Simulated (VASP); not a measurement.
# PIr2 (Fm-3m) in VASP: single point with r2SCAN

Aim: the single point of PIr2 with r2SCAN.

Program: VASP 6.6.1. These are calculated values, not measurements. Logs are shortened: lines on timing, memory, paths and dates and some standing lists are left out, and cuts for length are marked.

## (1) The structure

Symmetry: Fm-3m, No. 225, cubic system. Conventional cell: a = 5.591 Å, b = 5.591 Å, c = 5.591 Å, α = 90.00°, β = 90.00°, γ = 90.00°. Around Ir (site symmetry -43m) lie 4 P at 2.42 Å. Around P (site symmetry m-3m) lie 8 Ir at 2.42 Å.

## (2) Single point, r2SCAN

Input file POSCAR:

```
PIr2
1.0
    0.0000000000      2.7954550000      2.7954550000
    2.7954550000      0.0000000000      2.7954550000
    2.7954550000      2.7954550000      0.0000000000
Ir P
2 1
Direct
    0.2500000000      0.2500000000      0.2500000000
    0.7500000000      0.7500000000      0.7500000000
    0.0000000000      0.0000000000      0.0000000000
```

Input file INCAR.step1:

```
PREC = Accurate
ENCUT = 520
ISMEAR = 0
SIGMA = 0.0986
LREAL = F
LASPH = T
NELM = 60
NBANDS = 18
GGA = PE
ALGO = Normal
EDIFF = 1E-4
LWAVE = T
LCHARG = F
```

Input file INCAR.step2:

```
PREC = Accurate
ENCUT = 520
EDIFF = 1E-6
ISMEAR = 0
SIGMA = 0.0986
LREAL = F
LASPH = T
NELM = 60
ALGO = Normal
ISIF = 2
LWAVE = F
LCHARG = T
METAGGA = R2SCAN
LMIXTAU = T
LELF = T
LVHAR = T
NBANDS = 18
ISTART = 1
```

Input file KPOINTS:

```
Automatic mesh
0
Gamma
  10 10 10
```

Potentials or basis: VASP PAW PBE potentials, release 64 (Ir, P).

Command:

```bash
cat potpaw_PBE.64/Ir/POTCAR potpaw_PBE.64/P/POTCAR > POTCAR
cp INCAR.step1 INCAR
mpirun -np 1 vasp_std > vasp.out
cp INCAR.step2 INCAR
mpirun -np 1 vasp_std > vasp.out
```

OUTCAR:

```text
PREC = Accurate
   ENCUT = 520
   EDIFF = 1E-6
   ISMEAR = 0
   LREAL = F
   LASPH = T
   NELM = 60
   ISIF = 2
   METAGGA = R2SCAN
   ISTART = 1

 ion  position               nearest neighbor table
   1  0.250  0.250  0.250-   3 2.42   3 2.42   3 2.42   3 2.42   2 2.80   2 2.80   2 2.80   2 2.80
                             2 2.80   2 2.80
   2  0.750  0.750  0.750-   3 2.42   3 2.42   3 2.42   3 2.42   1 2.80   1 2.80   1 2.80   1 2.80
                             1 2.80   1 2.80
   3  0.000  0.000  0.000-   2 2.42   2 2.42   2 2.42   1 2.42   1 2.42   1 2.42   2 2.42   1 2.42

  LATTYP: Found a face centered cubic cell.
 ALAT       =     5.5909100000

  Lattice vectors:

 A1 = (   0.0000000000,   2.7954550000,   2.7954550000)
 A2 = (   2.7954550000,   0.0000000000,   2.7954550000)
 A3 = (   2.7954550000,   2.7954550000,   0.0000000000)

Analysis of symmetry for initial positions (statically):
=====================================================================
 Subroutine PRICEL returns:
 Original cell was already a primitive cell.

 Routine SETGRP: Setting up the symmetry group for a
 face centered cubic supercell.

 Subroutine GETGRP returns: Found 48 space group operations
 (whereof 48 operations were pure point group operations)
 out of a pool of 48 trial point group operations.

The static configuration has the point symmetry O_h .

Analysis of symmetry for dynamics (positions and initial velocities):
=====================================================================
 Subroutine PRICEL returns:
 Original cell was already a primitive cell.

 Routine SETGRP: Setting up the symmetry group for a
 face centered cubic supercell.

 Subroutine GETGRP returns: Found 48 space group operations
 (whereof 48 operations were pure point group operations)
 out of a pool of 48 trial point group operations.

The dynamic configuration has the point symmetry O_h .

 Subroutine INISYM returns: Found 48 space group operations
 (whereof 48 operations are pure point group operations),
 and found     1 'primitive' translations

----------------------------------------------------------------------------------------

                                     Primitive cell

  volume of cell :      43.6906

  direct lattice vectors                    reciprocal lattice vectors
     0.000000000  2.795455000  2.795455000    -0.178861760  0.178861760  0.178861760
     2.795455000  0.000000000  2.795455000     0.178861760 -0.178861760  0.178861760
     2.795455000  2.795455000  0.000000000     0.178861760  0.178861760 -0.178861760

  length of vectors
     3.953370374  3.953370374  3.953370374     0.309797655  0.309797655  0.309797655

  position of ions in fractional coordinates (direct lattice)
     0.250000000  0.250000000  0.250000000
     0.750000000  0.750000000  0.750000000
     0.000000000  0.000000000  0.000000000

  ion indices of the primitive-cell ions
   primitive index   ion index
                 1           1
                 2           2
                 3           3

----------------------------------------------------------------------------------------

 KPOINTS: Automatic mesh

Automatic generation of k-mesh.
 Grid dimensions read from file:
 generate k-points for:   10   10   10

 Generating k-lattice:

  Cartesian coordinates                     Fractional coordinates (reciprocal lattice)
    -0.017886176  0.017886176  0.017886176     0.100000000  0.000000000  0.000000000
     0.017886176 -0.017886176  0.017886176     0.000000000  0.100000000  0.000000000
     0.017886176  0.017886176 -0.017886176     0.000000000  0.000000000  0.100000000

  Length of vectors
     0.030979766  0.030979766  0.030979766

  Shift w.r.t. Gamma in fractional coordinates (k-lattice)
     0.000000000  0.000000000  0.000000000

 Subroutine IBZKPT returns following result:
 ===========================================

 Found     47 irreducible k-points:

 Following reciprocal coordinates:
            Coordinates               Weight
  0.000000  0.000000  0.000000      1.000000
  0.100000  0.000000  0.000000      8.000000
  0.200000  0.000000  0.000000      8.000000
  0.300000  0.000000  0.000000      8.000000
  0.400000  0.000000  0.000000      8.000000
  0.500000  0.000000  0.000000      4.000000
[... 16 lines left out ...]
  0.300000  0.300000  0.000000      6.000000
  0.400000  0.300000  0.000000     24.000000
 [... further k-points ...]
   k-points           NKPTS =     47   k-points in BZ     NKDIM =     47   number of bands    NBANDS=     18
   number of dos      NEDOS =    301   number of ions     NIONS =      3
   total plane-waves  NPLWV =  27000
   dimension x,y,z NGX =    30 NGY =   30 NGZ =   30
   dimension x,y,z NGXF=    60 NGYF=   60 NGZF=   60
   ions per type =               2   1
   NGX,Y,Z   is equivalent  to a cutoff of  12.62, 12.62, 12.62 a.u.
   NGXF,Y,Z  is equivalent  to a cutoff of  25.23, 25.23, 25.23 a.u.
 SYSTEM =  unknown system
   PREC   = accura    normal or accurate (medium, high low for compatibility)
   ISTART =      1    job   : 0-new  1-cont  2-samecut
   ICHARG =      0    charge: 1-file 2-atom 10-const
   ISPIN  =      1    spin polarized calculation?
   LNONCOLLINEAR =      F non collinear calculations
   LSORBIT =      F    spin-orbit coupling
   LASPH  =      T    aspherical Exc in radial PAW
   ENCUT  =  520.0 eV  38.22 Ry    6.18 a.u.   7.35  7.35  7.35*2*pi/ulx,y,z
   NELM   =     60;   NELMIN=  2; NELMDL=  0     # of ELM steps
   EDIFF  = 0.1E-05   stopping-criterion for ELM
   LREAL  =      F    real-space projection
   EDIFFG = 0.1E-04   stopping-criterion for IOM
   NSW    =      0    number of steps for IOM
   IBRION =     -1    ionic relax: 0-MD 1-quasi-New 2-CG
   NFREE  =      0    steps in history (QN), initial steepest desc. (CG)
   ISIF   =      2    stress and relaxation
   ISYM   =      2    0-nonsym 1-usesym 2-fastsym
   POTIM  = 0.5000    time-step for ionic-motion
   TEBEG  =    0.0;   TEEND  =   0.0 temperature during run
   PSTRESS=    0.0 pullay stress
   NELECT =      23.0000    total number of electrons
   NUPDOWN=      -1.0000    fix difference up-down
   EMIN   =  10.00;   EMAX   =-10.00  energy-range for DOS
   EFERMI =   0.00;   METHOD = LEGACY
   ISMEAR =     0;   SIGMA  =   0.10  broadening in eV -4-tet -1-fermi 0-gaus
   EFERMI_NEDOS =   21; number of points for ismear=-14 and -15
   IALGO  =     38    algorithm
   IMIX   =      4    mixing-type and parameters
     AMIX     =   0.40;   BMIX     =  1.00
     AMIX_MAG =   1.60;   BMIX_MAG =  1.00
  volume/ion in A,a.u.               =      14.56        98.28
  Fermi-wavevector in a.u.,A,eV,Ry     =   1.321869  2.497969 23.773956  1.747336
  Thomas-Fermi vector in A             =   2.451591
   LORBIT       =      0    0 simple, 1 ext, 2 COOP (PROOUT), +10 PAW based schemes
   METAGGA = R2SCAN    functional components
   LHFCALC =     F    Hartree Fock is set to
   AEXX    =    0.0000 exact exchange contribution
   IVDW    =     0    specifies the selected vdW correction
   LEPSILON=     F    determine dielectric tensor
   LRPA    =     F    only Hartree local field effects (RPA)
 non-spin polarized calculation
 Gauss-broadening in eV      SIGMA  =   0.10
  energy-cutoff  :      520.00
  volume of cell :       43.69
 maximum number of plane-waves:      1243
 NGX is ok and might be reduce to    30
   NGX = 15   NGY = 15   NGZ = 15

 number of electron      22.9999998 magnetization

 Free energy of the ion-electron system (eV)
  ---------------------------------------------------
  ext. energy  EPLUGINS =         0.00000000
  ---------------------------------------------------
  free energy    TOTEN  =      -115.11315099 eV

  energy without entropy =     -115.11035813  energy(sigma->0) =     -115.11175456

 E-fermi :   9.3564     XC(G=0): -13.8431

 val. band max:        9.2825320880   @ k =   0.3000   0.1000   0.0000
 cond. band min:       9.4404167209   @ k =  -0.3000   0.2000   0.0000
 fundamental gap:      0.1578846329
 Fermi energy:         9.3564304314

 k-point     1 :       0.0000    0.0000    0.0000
  band No.  band energies     occupation
      1      -5.5467      2.00000
      2       1.6289      2.00000
      3       1.6289      2.00000
      4       1.6289      2.00000
      5       3.4602      2.00000
      6       3.4602      2.00000
[... 10 lines left out ...]
     17      14.5007      0.00000
     18      14.5007      0.00000

 k-point     2 :       0.1000    0.0000    0.0000
  band No.  band energies     occupation
      1      -5.4214      2.00000
      2       1.5793      2.00000
      3       1.7134      2.00000
      4       1.7134      2.00000
      5       3.5730      2.00000
      6       3.5730      2.00000
[... 10 lines left out ...]
     17      15.1929      0.00000
     18      15.1929      0.00000

 k-point     3 :       0.2000    0.0000    0.0000
  band No.  band energies     occupation
      1      -5.0739      2.00000
      2       1.4803      2.00000
      3       1.9528      2.00000
      4       1.9528      2.00000
      5       3.9082      2.00000
      6       3.9082      2.00000
[... 10 lines left out ...]
     17      16.3307      0.00000
     18      16.3307      0.00000

 k-point     4 :       0.3000    0.0000    0.0000
  band No.  band energies     occupation
      1      -4.5975      2.00000
      2       1.4214      2.00000
      3       2.2983      2.00000
      4       2.2983      2.00000
      5       4.4508      2.00000
      6       4.4508      2.00000
[... 10 lines left out ...]
     17      17.2426      0.00000
     18      17.2426      0.00000

 k-point     5 :       0.4000    0.0000    0.0000
  band No.  band energies     occupation
      1      -4.1627      2.00000
      2       1.4369      2.00000
      3       2.6426      2.00000
      4       2.6426      2.00000
      5       5.1484      2.00000
      6       5.1484      2.00000
[... 10 lines left out ...]
     17      17.6783      0.00000
     18      17.6783      0.00000

 k-point     6 :       0.5000    0.0000    0.0000
  band No.  band energies     occupation
      1      -3.9819      2.00000
      2       1.4636      2.00000
      3       2.7993      2.00000
      4       2.7993      2.00000
      5       5.6635      2.00000
      6       5.6635      2.00000
[... 10 lines left out ...]
     17      17.7803      0.00000
     18      18.0911      0.00000

 k-point     7 :       0.1000    0.1000    0.0000
  band No.  band energies     occupation
      1      -5.3805      2.00000
      2       1.4325      2.00000
      3       1.8117      2.00000
      4       1.8117      2.00000
      5       3.5349      2.00000
      6       3.6737      2.00000
[... 10 lines left out ...]
     17      15.2776      0.00000
     18      15.2776      0.00000

 k-point     8 :       0.2000    0.1000    0.0000
  band No.  band energies     occupation
      1      -5.1092      2.00000
      2       1.2879      2.00000
      3       2.0203      2.00000
      4       2.0616      2.00000
      5       3.7217      2.00000
      6       3.9746      2.00000
[... 10 lines left out ...]
     17      16.0840      0.00000
     18      16.2027      0.00000
[... 229 lines left out ...]
     17      17.9576      0.00000
     18      18.5462      0.00000

 k-point    20 :      -0.4000    0.2000    0.0000
  band No.  band energies     occupation
      1      -3.8192      2.00000
      2       1.6276      2.00000
      3       2.2926      2.00000
      4       3.0078      2.00000
      5       4.8900      2.00000
      6       5.6098      2.00000
[... 10 lines left out ...]
     17      18.4337      0.00000
     18      18.9739      0.00000

 k-point    21 :      -0.3000    0.2000    0.0000
  band No.  band energies     occupation
      1      -4.0566      2.00000
      2       1.5036      2.00000
      3       2.5036      2.00000
      4       2.6450      2.00000
      5       4.6284      2.00000
      6       5.5346      2.00000
[... 10 lines left out ...]
     17      17.4551      0.00000
     18      19.5106      0.00000

 k-point    22 :      -0.2000    0.2000    0.0000
  band No.  band energies     occupation
      1      -4.4506      2.00000
      2       1.3477      2.00000
      3       2.2779      2.00000
      4       2.5742      2.00000
      5       4.2545      2.00000
      6       4.8386      2.00000
[... 10 lines left out ...]
     17      16.7311      0.00000
     18      19.1637      0.00000

 k-point    23 :       0.3000    0.3000    0.0000
  band No.  band energies     occupation
      1      -4.3267      2.00000
      2       0.5633      2.00000
      3       3.0827      2.00000
      4       3.0827      2.00000
      5       4.0074      2.00000
      6       4.6808      2.00000
[... 10 lines left out ...]
     17      18.5238      0.00000
     18      18.5238      0.00000

 k-point    24 :       0.4000    0.3000    0.0000
  band No.  band energies     occupation
      1      -4.0049      2.00000
      2       0.5111      2.00000
      3       3.3041      2.00000
      4       3.4231      2.00000
      5       4.2595      2.00000
      6       4.8050      2.00000
[... 10 lines left out ...]
     17      18.8813      0.00000
     18      18.9258      0.00000

 [... further k-points ...]

------------------------ aborting loop because EDIFF is reached ----------------------------------------

  FORCE on cell =-STRESS in cart. coord.  units (eV):
  Direction    XX          YY          ZZ          XY          YZ          ZX
  --------------------------------------------------------------------------------------
  -------------------------------------------------------------------------------------
  Total       -1.4180087     -1.4180087     -1.4180087     -0.0000000      0.0000000      0.0000000
  in kB      -51.9998357    -51.9998357    -51.9998357     -0.0000000      0.0000000      0.0000000
  external PRESSURE =     -51.9998357 kB  Pullay stress =       0.0000000 kB

 VOLUME and BASIS-vectors are now :
 -----------------------------------------------------------------------------
  energy-cutoff  :      520.00
  volume of cell :       43.69
      direct lattice vectors                 reciprocal lattice vectors
     0.000000000  2.795455000  2.795455000    -0.178861760  0.178861760  0.178861760
     2.795455000  0.000000000  2.795455000     0.178861760 -0.178861760  0.178861760
     2.795455000  2.795455000  0.000000000     0.178861760  0.178861760 -0.178861760

 POSITION                                       TOTAL-FORCE (eV/Angst)
 -----------------------------------------------------------------------------------
      1.39773      1.39773      1.39773         0.000000      0.000000      0.000000
      4.19318      4.19318      4.19318        -0.000000     -0.000000     -0.000000
      0.00000      0.00000      0.00000        -0.000000      0.000000     -0.000000
 -----------------------------------------------------------------------------------
    total drift:                               -0.000000      0.000000      0.000000

  FREE ENERGIE OF THE ION-ELECTRON SYSTEM (eV)
  ---------------------------------------------------
  free  energy   TOTEN  =      -115.1131509927 eV

  energy  without entropy=     -115.1103581303  energy(sigma->0) =     -115.11175456
```

It took 2.5 min on 1 thread of Intel Xeon 6975P-C, shared host; peak memory 0.19 GiB.

What came out:

| Item | Value |
| --- | --- |
| Free energy | -115.1132 eV |
| Pressure | -5.2 GPa |
| Band gap on the k mesh | none (metal or under the smearing width) |

Caveat: the PAW data sets were made with another functional, which shifts forces and pressure a little. The run has no spin-orbit coupling, so splittings on Ir are missing.
